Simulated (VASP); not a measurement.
# B15As16 (a cell with a defect) in VASP: settings compared, part 3 of 3

VASP 6.6.1.

### Step 4. Single point, r2SCAN

The input, POSCAR:

```
B15As16
1.0
   -4.8093417967      4.8093417967     -4.8093417967
    4.8093417967      4.8093417967      4.8093417967
    4.8093417967     -4.8093417967     -4.8093417967
B As
15 16
Direct
   -0.0011267136      0.0008352282      0.7501266281
   -0.0017384331      0.2469379435      0.4961891811
   -0.0010729666      0.5009322720      0.2501347910
   -0.0003445641      0.7476775585     -0.0030577047
    0.2449790239      0.0002107634      0.4962292843
    0.2449566759      0.2469556210      0.2493299770
    0.2521928576      0.5009408938      0.0041029494
    0.2522252322      0.7548368790      0.7501472802
    0.4989566243      0.0009512749      0.2501661809
    0.4989204576      0.2540703673      0.0040906366
    0.4989131823      0.7548804987      0.5032981341
    0.7457552942      0.0016815704     -0.0030293729
    0.7529134744      0.2541418864      0.7501493665
    0.7529294911      0.5009000684      0.5033692149
    0.7457342937      0.7477100370      0.2508830321
   -0.0021547197     -0.0002002174     -0.0012324545
    0.0000650077      0.2506106291      0.7501423217
    0.0000736989      0.5008983015      0.4998679982
   -0.0021374471      0.7495509951      0.2490674450
    0.2486174564      0.0019767296      0.7501423485
    0.2567394736      0.2587007393      0.5079070003
    0.2486263633      0.5009161922      0.2512344275
    0.2503366491      0.7512286639      0.0004447726
    0.4989339593      0.0020512565      0.4998656658
    0.4989509113      0.2506452023      0.2512758227
    0.4989621901      0.5008938365     -0.0075908715
    0.4989686111      0.7431493223      0.7501713672
    0.7475461744     -0.0001944816      0.2490353210
    0.7492403255      0.2523068562      0.0004233414
    0.7410821071      0.5009469122      0.7501540018
    0.7492044710      0.7511484167      0.5015021263
```

The input, INCAR.step1:

```
PREC = Accurate
ENCUT = 460
ISMEAR = -1
SIGMA = 0.01
LREAL = Auto
LASPH = T
NELM = 120
NELECT = 128.0
NBANDS = 84
GGA = PE
ALGO = Normal
EDIFF = 1E-5
LWAVE = T
LCHARG = F
GGA_COMPAT = F
```

The input, INCAR.step2:

```
PREC = Accurate
ENCUT = 460
EDIFF = 1E-6
ISMEAR = -1
SIGMA = 0.01
LREAL = Auto
LASPH = T
NELM = 120
ALGO = Normal
ISIF = 2
LWAVE = F
LCHARG = F
METAGGA = R2SCAN
LMIXTAU = T
NELECT = 128.0
NBANDS = 84
ISTART = 1
GGA_COMPAT = F
```

The input, KPOINTS:

```
Automatic mesh
0
Gamma
  1 1 1
  0.25 0.25 0.25
```

Potentials or basis: VASP PAW PBE potentials, release 64 (B, As).

Started as:

```sh
$ cat potpaw_PBE.64/B/POTCAR potpaw_PBE.64/As/POTCAR > POTCAR
$ cp INCAR.step1 INCAR
$ mpirun -np 1 vasp_std > vasp.out
$ cp INCAR.step2 INCAR
$ mpirun -np 1 vasp_std > vasp.out
```

OUTCAR:

```text
PREC = Accurate
   ENCUT = 460
   EDIFF = 1E-6
   ISMEAR = -1
   LREAL = Auto
   LASPH = T
   NELM = 120
   ISIF = 2
   METAGGA = R2SCAN
   NELECT = 128.0
   ISTART = 1

 ion  position               nearest neighbor table
   1  0.999  0.001  0.750-  31 2.08  16 2.08  20 2.08  17 2.08
   2  0.998  0.247  0.496-  28 2.07  21 2.09  17 2.10  18 2.10
   3  0.999  0.501  0.250-  19 2.08  22 2.08  29 2.08  18 2.08
   4  1.000  0.748  0.997-  23 2.07  30 2.09  19 2.10  16 2.10
   5  0.245  0.000  0.496-  19 2.07  21 2.09  20 2.10  24 2.10
   6  0.245  0.247  0.249-  16 2.07  21 2.09  22 2.10  25 2.10
[... 12 lines left out ...]
  19  0.998  0.750  0.249-   5 2.07   3 2.08   4 2.10  15 2.10
  20  0.249  0.002  0.750-   8 2.07   1 2.08   5 2.10  10 2.10
  21  0.257  0.259  0.508-   2 2.09   5 2.09   6 2.09
  22  0.249  0.501  0.251-   7 2.07   3 2.08   6 2.10  11 2.10
  23  0.250  0.751  0.000-   4 2.07   9 2.08   7 2.10   8 2.10
  24  0.499  0.002  0.500-  11 2.07   9 2.08  13 2.10   5 2.10
  25  0.499  0.251  0.251-  10 2.07   9 2.08  14 2.10   6 2.10
  26  0.499  0.501  0.992-   7 2.09  15 2.09  10 2.09
  27  0.499  0.743  0.750-   8 2.09  12 2.09  11 2.09
  28  0.748  1.000  0.249-   2 2.07   9 2.08  12 2.10  15 2.10
  29  0.749  0.252  0.000-  12 2.07   3 2.08  13 2.10  10 2.10
  30  0.741  0.501  0.750-   4 2.09  14 2.09  13 2.09
  31  0.749  0.751  0.502-  15 2.07   1 2.08  14 2.10  11 2.10

  LATTYP: Found a body centered cubic cell.
 ALAT       =     9.6186835934

  Lattice vectors:

 A1 = (  -4.8093417967,   4.8093417967,  -4.8093417967)
 A2 = (   4.8093417967,   4.8093417967,   4.8093417967)
 A3 = (   4.8093417967,  -4.8093417967,  -4.8093417967)

Analysis of symmetry for initial positions (statically):
=====================================================================
[... 178 lines left out ...]
     AMIX_MAG =   1.60;   BMIX_MAG =  1.00
  volume/ion in A,a.u.               =      14.35        96.86
  Fermi-wavevector in a.u.,A,eV,Ry     =   1.080702  2.042230 15.890465  1.167916
  Thomas-Fermi vector in A             =   2.216699
   LORBIT       =      0    0 simple, 1 ext, 2 COOP (PROOUT), +10 PAW based schemes
   METAGGA = R2SCAN    functional components
   LHFCALC =     F    Hartree Fock is set to
   AEXX    =    0.0000 exact exchange contribution
   IVDW    =     0    specifies the selected vdW correction
   LEPSILON=     F    determine dielectric tensor
   LRPA    =     F    only Hartree local field effects (RPA)
 non-spin polarized calculation
  energy-cutoff  :      460.00
  volume of cell :      444.96
 maximum number of plane-waves:      9976
 NGX is ok and might be reduce to    60
   NGX = 29   NGY = 29   NGZ = 29

 number of electron     128.0000013 magnetization

 Free energy of the ion-electron system (eV)
  ---------------------------------------------------
  ext. energy  EPLUGINS =         0.00000000
  ---------------------------------------------------
  free energy    TOTEN  =      -325.86695594 eV

  energy without entropy =     -325.86695594  energy(sigma->0) =     -325.86695594

 E-fermi :   6.1876     XC(G=0): -11.0386

 val. band max:        5.9020493678   @ k =   0.2500   0.2500   0.2500
 cond. band min:       8.0226236315   @ k =   0.2500   0.2500   0.2500
 fundamental gap:      2.1205742637
 Fermi energy:         6.1876158258

 k-point     1 :       0.2500    0.2500    0.2500
  band No.  band energies     occupation
      1      -9.4449      2.00000
      2      -9.4446      2.00000
      3      -9.4442      2.00000
      4      -8.8848      2.00000
      5      -7.1717      2.00000
      6      -7.1715      2.00000
[... 68 lines left out ...]
     75       8.3916      0.00000
     76       8.6352      0.00000
 [bands above 76 left out]

------------------------ aborting loop because EDIFF is reached ----------------------------------------

  FORCE on cell =-STRESS in cart. coord.  units (eV):
  Direction    XX          YY          ZZ          XY          YZ          ZX
  --------------------------------------------------------------------------------------
  -------------------------------------------------------------------------------------
  Total       26.8810032     26.8878586     26.8816041      0.0066786     -0.0018292     -0.0063377
  in kB       96.7919267     96.8166112     96.7940901      0.0240482     -0.0065864     -0.0228205
  external PRESSURE =      96.8008760 kB  Pullay stress =       0.0000000 kB

 VOLUME and BASIS-vectors are now :
 -----------------------------------------------------------------------------
  energy-cutoff  :      460.00
  volume of cell :      444.96
      direct lattice vectors                 reciprocal lattice vectors
    -4.809341797  4.809341797 -4.809341797     0.000000000  0.103964330 -0.103964330
     4.809341797  4.809341797  4.809341797     0.103964330  0.103964330  0.000000000
     4.809341797 -4.809341797 -4.809341797     0.103964330  0.000000000 -0.103964330

 POSITION                                       TOTAL-FORCE (eV/Angst)
 -----------------------------------------------------------------------------------
     -1.19229      1.20032     -8.40752         0.002778      0.004372      0.001183
     -1.22703      3.60225     -5.99972        -0.023971      0.020692     -0.019287
     -1.19204      6.01035     -3.59801         0.001822     -0.001680     -0.000586
      3.58279      3.60889     -6.00648        -0.026931     -0.020372      0.025169
      1.20936     -1.20733     -3.56371         0.020814      0.024725      0.026435
      1.20873      1.16666     -1.18950         0.028191     -0.027979     -0.029674
[... 23 lines left out ...]
      2.45285      2.36560     -4.76264        -0.109786      0.106070     -0.108770
      2.42124      4.80381     -2.40255         0.004504      0.017242     -0.003376
 -----------------------------------------------------------------------------------
    total drift:                               -0.022945      0.003789     -0.018660

  FREE ENERGIE OF THE ION-ELECTRON SYSTEM (eV)
  ---------------------------------------------------
  free  energy   TOTEN  =      -325.8669559419 eV

  energy  without entropy=     -325.8669559419  energy(sigma->0) =     -325.86695594
```

OUTCAR.step1:

```text
PREC = Accurate
   ENCUT = 460
   ISMEAR = -1
   LREAL = Auto
   LASPH = T
   NELM = 120
[... 367 lines left out ...]
      1.20873      1.16666     -1.18950         0.001375      0.004524     -0.002856
[... 23 lines left out ...]
      2.45285      2.36560     -4.76264         0.026711     -0.030457      0.027816
      2.42124      4.80381     -2.40255         0.000573     -0.003976      0.000560
 -----------------------------------------------------------------------------------
    total drift:                               -0.021230      0.003549     -0.017197

  FREE ENERGIE OF THE ION-ELECTRON SYSTEM (eV)
  ---------------------------------------------------
  free  energy   TOTEN  =      -153.2118130404 eV

  energy  without entropy=     -153.2118130404  energy(sigma->0) =     -153.21181304
```

Wall time 3.2 min (1 thread of Intel Xeon 6975P-C (Granite Rapids), shared host); peak memory 0.53 GiB.

What came out:

```
Free energy   : -325.8670 eV
Largest force : 0.187 eV/Å
```

Forces in eV/Å, atoms in the order of the input:
```
B    0.003  0.004  0.001
B   -0.024  0.021 -0.019
B    0.002 -0.002 -0.001
B   -0.027 -0.020  0.025
B    0.021  0.025  0.026
B    0.028 -0.028 -0.030
B   -0.022  0.020 -0.027
B   -0.017  0.024 -0.018
B    0.002 -0.002  0.002
B    0.030  0.026  0.024
B    0.029 -0.029 -0.030
B   -0.026 -0.024  0.028
B    0.026  0.027  0.027
B    0.028 -0.025 -0.025
B   -0.024 -0.028  0.023
As  -0.006  0.015  0.004
As  -0.003 -0.014 -0.003
As  -0.006  0.003  0.013
As  -0.005 -0.004 -0.015
As   0.003 -0.014  0.003
As  -0.106 -0.105  0.107
As   0.001  0.000  0.014
As   0.008  0.002 -0.006
As  -0.017  0.003  0.001
As  -0.020 -0.001 -0.005
As   0.105 -0.105 -0.104
As   0.103  0.109  0.109
As   0.014 -0.002  0.001
As   0.005  0.001 -0.014
As  -0.110  0.106 -0.109
As   0.005  0.017 -0.003
```

Caveat: the k points lie up to 0.92 Å⁻¹ apart; the cell carries a net charge on a neutralising background, which shifts energy and pressure; the cell is charged against a uniform background, so pressure and absolute levels hang on convention; the PAW data sets were made with another functional, which shifts forces and pressure a little.
